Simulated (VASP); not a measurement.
# MgPd (R3m) in VASP: a series of runs, part 2 of 4

VASP 6.6.1. Earlier steps stand in the parts before.

### 3 Electric field gradients, r2SCAN (shortest bond scaled by 0.7)

POSCAR

```
MgPd
1.0
    3.1600000000      0.0000000000      0.0000000000
    0.0000000000      3.1600000000      0.0000000000
    0.0000000000      0.0000000000      3.1600000000
Mg Pd
1 1
Direct
   -0.0750000000     -0.0750000000     -0.0750000000
    0.5750000000      0.5750000000      0.5750000000
```

INCAR.step1

```
ALGO = Normal ; EDIFF = 1E-5
ENCUT = 750 ; GGA = PE
GGA_COMPAT = F ; ISMEAR = -1
LASPH = T ; LCHARG = F
LREAL = F ; LWAVE = T
NBANDS = 21 ; NELM = 120
PREC = Accurate ; SIGMA = 0.05
```

INCAR.step2

```
ALGO = Normal ; EDIFF = 1E-8
ENCUT = 750 ; GGA_COMPAT = F
ISIF = 2 ; ISMEAR = -1
ISTART = 1 ; LASPH = T
LCHARG = F ; LEFG = T
LMIXTAU = T ; LREAL = F
LWAVE = F ; METAGGA = R2SCAN
NBANDS = 21 ; NELM = 120
PREC = Accurate ; SIGMA = 0.05
```

KPOINTS

```
k-points
0
Gamma
  10 10 10
```

Potentials or basis: VASP PAW PBE potentials, release 64 (Mg_sv, Pd_sv_GW).

Command:

```bash
$ cat potpaw_PBE.64/Mg_sv/POTCAR potpaw_PBE.64/Pd_sv_GW/POTCAR > POTCAR
$ cp INCAR.step1 INCAR
$ mpirun -np 1 vasp_std > vasp.out
$ cp INCAR.step2 INCAR
$ mpirun -np 1 vasp_std > vasp.out
```

OUTCAR:

```text
EDIFF = 1E-8
   ENCUT = 750
   ISIF = 2
   ISMEAR = -1
   ISTART = 1
   LASPH = T
   LREAL = F
   METAGGA = R2SCAN
   NELM = 120
   PREC = Accurate

 ion  position               nearest neighbor table
   1  0.925  0.925  0.925-   2 1.92
   2  0.575  0.575  0.575-   1 1.92

  LATTYP: Found a simple cubic cell.
 ALAT       =     3.1600000000

  Lattice vectors:

 A1 = (   3.1600000000,   0.0000000000,   0.0000000000)
 A2 = (   0.0000000000,   3.1600000000,   0.0000000000)
 A3 = (   0.0000000000,   0.0000000000,   3.1600000000)

Analysis of symmetry for initial positions (statically):
=====================================================================
 Subroutine PRICEL returns:
 Original cell was already a primitive cell.

 Routine SETGRP: Setting up the symmetry group for a
 simple cubic supercell.

 Subroutine GETGRP returns: Found  6 space group operations
 (whereof  6 operations were pure point group operations)
 out of a pool of 48 trial point group operations.

The static configuration has the point symmetry C_3v.

Analysis of symmetry for dynamics (positions and initial velocities):
=====================================================================
 Subroutine PRICEL returns:
 Original cell was already a primitive cell.

 Routine SETGRP: Setting up the symmetry group for a
 simple cubic supercell.

 Subroutine GETGRP returns: Found  6 space group operations
 (whereof  6 operations were pure point group operations)
 out of a pool of 48 trial point group operations.

The dynamic configuration has the point symmetry C_3v.

 Subroutine INISYM returns: Found  6 space group operations
 (whereof  6 operations are pure point group operations),
 and found     1 'primitive' translations

----------------------------------------------------------------------------------------

                                     Primitive cell

  volume of cell :      31.5545

  direct lattice vectors                    reciprocal lattice vectors
     3.160000000  0.000000000  0.000000000     0.316455696  0.000000000  0.000000000
     0.000000000  3.160000000  0.000000000     0.000000000  0.316455696  0.000000000
     0.000000000  0.000000000  3.160000000     0.000000000  0.000000000  0.316455696

  length of vectors
     3.160000000  3.160000000  3.160000000     0.316455696  0.316455696  0.316455696

  position of ions in fractional coordinates (direct lattice)
     0.925000000  0.925000000  0.925000000
     0.575000000  0.575000000  0.575000000

  ion indices of the primitive-cell ions
   primitive index   ion index
                 1           1
                 2           2

----------------------------------------------------------------------------------------

 KPOINTS: k-points

Automatic generation of k-mesh.
 Grid dimensions read from file:
 generate k-points for:   10   10   10

 Generating k-lattice:
[... 64 lines left out ...]
   EDIFFG = 0.1E-06   stopping-criterion for IOM
   NSW    =      0    number of steps for IOM
   IBRION =     -1    ionic relax: 0-MD 1-quasi-New 2-CG
   NFREE  =      0    steps in history (QN), initial steepest desc. (CG)
   ISIF   =      2    stress and relaxation
   ISYM   =      2    0-nonsym 1-usesym 2-fastsym
   POTIM  = 0.5000    time-step for ionic-motion
   TEBEG  =    0.0;   TEEND  =   0.0 temperature during run
   PSTRESS=    0.0 pullay stress
   NELECT =      28.0000    total number of electrons
   NUPDOWN=      -1.0000    fix difference up-down
   EMIN   =  10.00;   EMAX   =-10.00  energy-range for DOS
   EFERMI =   0.00;   METHOD = LEGACY
   ISMEAR =    -1;   SIGMA  =   0.05  broadening in eV -4-tet -1-fermi 0-gaus
   EFERMI_NEDOS =   21; number of points for ismear=-14 and -15
   IALGO  =     38    algorithm
   IMIX   =      4    mixing-type and parameters
     AMIX     =   0.40;   BMIX     =  1.00
     AMIX_MAG =   1.60;   BMIX_MAG =  1.00
  volume/ion in A,a.u.               =      15.78       106.47
  Fermi-wavevector in a.u.,A,eV,Ry     =   1.573163  2.972847 33.672273  2.474842
  Thomas-Fermi vector in A             =   2.674489
   LORBIT       =      0    0 simple, 1 ext, 2 COOP (PROOUT), +10 PAW based schemes
   METAGGA = R2SCAN    functional components
   LHFCALC =     F    Hartree Fock is set to
   AEXX    =    0.0000 exact exchange contribution
   IVDW    =     0    specifies the selected vdW correction
   LEPSILON=     F    determine dielectric tensor
   LRPA    =     F    only Hartree local field effects (RPA)
 non-spin polarized calculation
  energy-cutoff  :      750.00
  volume of cell :       31.55
 maximum number of plane-waves:      1492
   NGX = 15   NGY = 15   NGZ = 15

 number of electron      28.0000001 magnetization

 Free energy of the ion-electron system (eV)
  ---------------------------------------------------
  ext. energy  EPLUGINS =         0.00000000
  ---------------------------------------------------
  free energy    TOTEN  =       -24.53139732 eV

  energy without entropy =      -24.52633228  energy(sigma->0) =      -24.52886480

 E-fermi :   5.9740     XC(G=0): -12.2453

 val. band max:        5.9499775606   @ k =   0.5000   0.4000   0.0000
 cond. band min:       5.9835859005   @ k =  -0.4000   0.4000   0.3000
 fundamental gap:      0.0336083399
 Fermi energy:         5.9739967332

 k-point     1 :       0.0000    0.0000    0.0000
  band No.  band energies     occupation
      1     -81.1010      2.00000
      2     -72.3411      2.00000
      3     -46.2943      2.00000
      4     -45.9488      2.00000
      5     -45.9488      2.00000
      6     -37.5436      2.00000
[... 565 lines left out ...]
     20      21.7392      0.00000
     21      22.9374      0.00000

 [... further k-points ...]

------------------------ aborting loop because EDIFF is reached ----------------------------------------

  FORCE on cell =-STRESS in cart. coord.  units (eV):
  Direction    XX          YY          ZZ          XY          YZ          ZX
  --------------------------------------------------------------------------------------
  -------------------------------------------------------------------------------------
  Total        6.1146043      6.1146043      6.1146043      5.1685479      5.1685479      5.1685479
  in kB      310.4686072    310.4686072    310.4686072    262.4326574    262.4326574    262.4326574
  external PRESSURE =     310.4686072 kB  Pullay stress =       0.0000000 kB

 VOLUME and BASIS-vectors are now :
 -----------------------------------------------------------------------------
  energy-cutoff  :      750.00
  volume of cell :       31.55
      direct lattice vectors                 reciprocal lattice vectors
     3.160000000  0.000000000  0.000000000     0.316455696  0.000000000  0.000000000
     0.000000000  3.160000000  0.000000000     0.000000000  0.316455696  0.000000000
     0.000000000  0.000000000  3.160000000     0.000000000  0.000000000  0.316455696

 POSITION                                       TOTAL-FORCE (eV/Angst)
 -----------------------------------------------------------------------------------
      2.92300      2.92300      2.92300         5.750701      5.750701      5.750701
      1.81700      1.81700      1.81700        -5.750701     -5.750701     -5.750701
 -----------------------------------------------------------------------------------
    total drift:                               -0.013094     -0.013094     -0.013087

  FREE ENERGIE OF THE ION-ELECTRON SYSTEM (eV)
  ---------------------------------------------------
  free  energy   TOTEN  =       -24.5313973242 eV

  energy  without entropy=      -24.5263322802  energy(sigma->0) =      -24.52886480

 Electric field gradients (V/A^2)
---------------------------------------------------------------------
 ion       V_xx      V_yy      V_zz      V_xy      V_xz      V_yz
---------------------------------------------------------------------
   1       0.000    -0.000    -0.000     2.822     2.822     2.822
   2      -0.000     0.000    -0.000    41.108    41.108    41.108
---------------------------------------------------------------------

 Electric field gradients after diagonalization (V/A^2)
 (convention: |V_zz| > |V_xx| > |V_yy|)
----------------------------------------------------------------------
 ion       V_xx      V_yy      V_zz     asymmetry (V_yy - V_xx)/ V_zz
----------------------------------------------------------------------
   1      -2.822    -2.822     5.644       0.000
   2     -41.108   -41.108    82.215       0.000
----------------------------------------------------------------------

           NMR quadrupolar parameters

 Cq : quadrupolar parameter    Cq=e*Q*V_zz/h
 eta: asymmetry parameters     (V_yy - V_xx)/ V_zz
 Q  : nuclear electric quadrupole moment in mb (millibarn)
----------------------------------------------------------------------
 ion       Cq(MHz)       eta       Q (mb)
----------------------------------------------------------------------
   1       0.014       0.000       1.000
   2       0.199       0.000       1.000
----------------------------------------------------------------------
```

OSZICAR.step1:

```text
N       E                     dE             d eps       ncg     rms          rms(c)
DAV:   1     0.571146667273E+03    0.57115E+03   -0.20637E+04  4880   0.215E+03
DAV:   2     0.552568754475E+02   -0.51589E+03   -0.48538E+03  4872   0.785E+02
DAV:   3    -0.109910826830E+01   -0.56356E+02   -0.54322E+02  8344   0.228E+02
DAV:   4    -0.490556467486E+01   -0.38065E+01   -0.37319E+01  6307   0.487E+01
DAV:   5    -0.528457902911E+01   -0.37901E+00   -0.37868E+00  7621   0.153E+01    0.304E+01
DAV:   6    -0.432349906342E+01    0.96108E+00   -0.13015E+01  7039   0.476E+01    0.101E+01
DAV:   7    -0.408199886574E+01    0.24150E+00   -0.19139E+00  6860   0.218E+01    0.890E+00
DAV:   8    -0.407134701430E+01    0.10652E-01   -0.64560E-02  6690   0.292E+00    0.751E-01
DAV:   9    -0.406743389741E+01    0.39131E-02   -0.46700E-02  7868   0.337E+00    0.206E-01
DAV:  10    -0.406692171883E+01    0.51218E-03   -0.23334E-03  7732   0.687E-01    0.750E-02
DAV:  11    -0.406688373501E+01    0.37984E-04   -0.50329E-04  7748   0.271E-01    0.264E-02
DAV:  12    -0.406688196161E+01    0.17734E-05   -0.18790E-05  4401   0.700E-02
   1 F= -.40668820E+01 E0= -.40641138E+01  d E =-.553628E-02
```

Run time: 5.3 min. Hardware: 1 thread of AMD EPYC 9R45 (Zen 5), shared host; peak memory 0.27 GiB.

What came out:

- Free energy: -24.5314 eV
- Pressure: 31.0 GPa
- Largest force: 9.961 eV/Å
- Band gap on the k mesh: zero (bands 14 and 15 overlap by 3.98 eV)
- Largest electric field gradient by atom: Mg +5.6; Pd +82.2 V/Å²

Forces in eV/Å, atoms in the order of the input:
```
Mg   5.751  5.751  5.751
Pd  -5.751 -5.751 -5.751
```

Levels at points of the mesh, in eV from the Fermi level:
```
           k point  band 11  band 12  band 13  band 14  band 15  band 16  band 17  band 18
(0.00, 0.00, 0.00)    -4.79    -2.89    -2.50    -2.50     6.96     6.96     9.33    11.41
(0.50, 0.00, 0.00)    -3.48    -3.35    -3.28    -2.46    -0.56     9.81    11.56    11.79
(0.50, 0.50, 0.00)    -3.34    -3.19    -1.91    -0.17     0.37     2.75     5.05    13.46
(0.50, 0.50, 0.50)    -4.47    -1.88    -1.88     3.42     3.42     3.58     6.01     7.54
```

Electric field gradients, principal values (V/Å²):
| atom | least | middle | greatest (by size) |
| --- | --- | --- | --- |
| 1 Mg | -2.822 | -2.822 | 5.644 |
| 2 Pd | -41.108 | -41.108 | 82.215 |

Caveat: the cell differs from its parent crystal (shortest bond scaled by 0.7); atoms lie so close that the PAW spheres overlap strongly, which falsifies energies and pressures; the cell stands under pressure; without QUAD_EFG the Cq values of the log hold for a quadrupole moment of 1 mb, not for the nuclei; the PAW data sets were made with another functional, which shifts forces and pressure a little.

(Continued in part 3 of 4.)
